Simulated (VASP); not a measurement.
ZnPt, 2 atoms in the cell. The structure is tetragonal, space group P4/mmm (No. 123). The conventional cell has a = 2.864 Å, b = 2.864 Å, c = 3.510 Å, α = 90.00°, β = 90.00°, γ = 90.00°. Around Pt (site symmetry 4/mmm) lie 8 Zn at 2.68 Å and 4 Pt at 2.86 Å. Zn (site symmetry 4/mmm) is surrounded by 8 Pt at 2.68 Å and 4 Zn at 2.86 Å. 

```yaml
Program: VASP 6.6.1
Task: single point
Functional: PBE
Potentials_or_basis: VASP PAW PBE potentials, release 64 (Pt, Zn)
Cutoff: 520 eV
k_mesh: 9 × 9 × 8
Occupations: fermi-dirac, width 0.05 eV
Spin: no spin polarisation
Further_INCAR_settings: ALGO = Normal; EDIFF = 1e-07; NBANDS = 18
```

Potentials or basis: VASP PAW PBE potentials, release 64 (Pt, Zn).

Run with:

```bash
$ cat potpaw_PBE.64/Pt/POTCAR potpaw_PBE.64/Zn/POTCAR > POTCAR
$ mpirun -np 1 vasp_std > vasp.out
```

Hardware: 1 thread of Intel(R) Xeon(R) Platinum 8559C (Emerald Rapids), on a shared host.

Q: How long does it take, and how much memory?

A: Wall time 15 s on 1 thread of Intel(R) Xeon(R) Platinum 8559C (Emerald Rapids), with other jobs on the host, peak memory 0.17 GiB. Counts: scf iterations 12, k points 75.
